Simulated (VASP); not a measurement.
# Zn5Cd2S8 (a cell with a defect): single point with PBE

The system is Zn5Cd2S8 (a cell with a defect).

```
CELL_PARAMETERS angstrom
-5.56319 5.56319 0.00000
0.00000 5.56319 -5.56319
-5.56319 0.00000 -5.56319
ATOMIC_POSITIONS crystal
Zn 0.99815 0.49478 0.00080
Zn 0.77481 0.87596 0.57441
Zn 0.50626 0.49478 0.00080
Zn 0.02779 0.45493 0.48949
Zn 0.47932 0.03227 0.00909
Cd 0.00567 0.01922 0.96945
Cd 0.47554 0.57168 0.47724
S 0.62630 0.65536 0.09204
S 0.15560 0.10567 0.58314
S 0.59173 0.16756 0.64897
S 0.13539 0.61280 0.11642
S 0.08860 0.62450 0.62808
S 0.61038 0.13300 0.14098
S 0.65883 0.62450 0.62808
S 0.11564 0.13300 0.14098
```

The cell isn't the ideal one: atom 2 (Zn) set half-way to the vacancy, atoms relaxed in the symmetry of that start.

| Property | Result |
| --- | --- |
| Program | VASP 6.6.1 |
| Task | single point |
| Functional | PBE |
| Potentials or basis | VASP PAW PBE potentials, release 64 (Zn, Cd, S) |
| Cutoff | 520 eV |
| k mesh | 4 × 4 × 4 |
| Occupations | gaussian, width 0.05 eV |
| Spin | no spin polarisation |
| Dipole correction | no |
| Further INCAR settings | LREAL = Auto; ALGO = Fast; EDIFF = 1e-07; NBANDS = 79 |

```
Pressure               : -0.7 GPa
Largest force          : 0.034 eV/Å
Band gap on the k mesh : none (metal or under the smearing width)
```

Forces on the atoms (eV/Å):
```
Zn  -0.001  0.000 -0.002
Zn   0.004  0.004  0.004
Zn   0.000 -0.001 -0.002
Zn   0.001  0.001  0.006
Zn  -0.001 -0.001  0.001
Cd  -0.004 -0.004  0.003
Cd   0.006  0.006 -0.010
S    0.016  0.016  0.019
S    0.010  0.010  0.030
S    0.000  0.000  0.010
S   -0.009 -0.009  0.008
S    0.006 -0.002 -0.009
S   -0.006 -0.019 -0.024
S   -0.002  0.006 -0.009
S   -0.019 -0.006 -0.024
```

Stress tensor (GPa, compression positive):
```
-0.90  0.93 -0.19
 0.93 -0.90 -0.19
-0.19 -0.19 -0.35
```

Levels at points of the mesh, in eV from the Fermi level:
```
           k point  band 62  band 63  band 64  band 65  band 66  band 67  band 68  band 69  band 70  band 71
(0.00, 0.00, 0.00)    -0.41    -0.22    -0.04     0.02     0.26     0.38     1.75     2.69     2.98     3.52
(0.50, 0.00, 0.00)    -0.77    -0.70    -0.27    -0.11    -0.05     0.13     3.26     3.45     3.91     4.13
(0.00, 0.50, 0.00)    -0.78    -0.37    -0.33    -0.25     0.10     0.19     3.01     3.40     3.77     4.08
(0.00, 0.00, 0.50)    -0.88    -0.51    -0.41    -0.16    -0.16     0.22     2.70     3.38     3.95     4.39
(0.50, 0.50, 0.00)    -0.84    -0.64    -0.57    -0.41    -0.13     0.00     3.75     4.19     4.30     4.51
(0.00, 0.50, 0.50)    -0.78    -0.57    -0.57    -0.48    -0.39     0.09     3.52     4.04     4.43     4.73
```

It took 19 min on 1 thread of Intel(R) Xeon(R) Platinum 8375C CPU @ 2.90GHz (Ice Lake), on a shared host, peak memory 0.73 GiB.
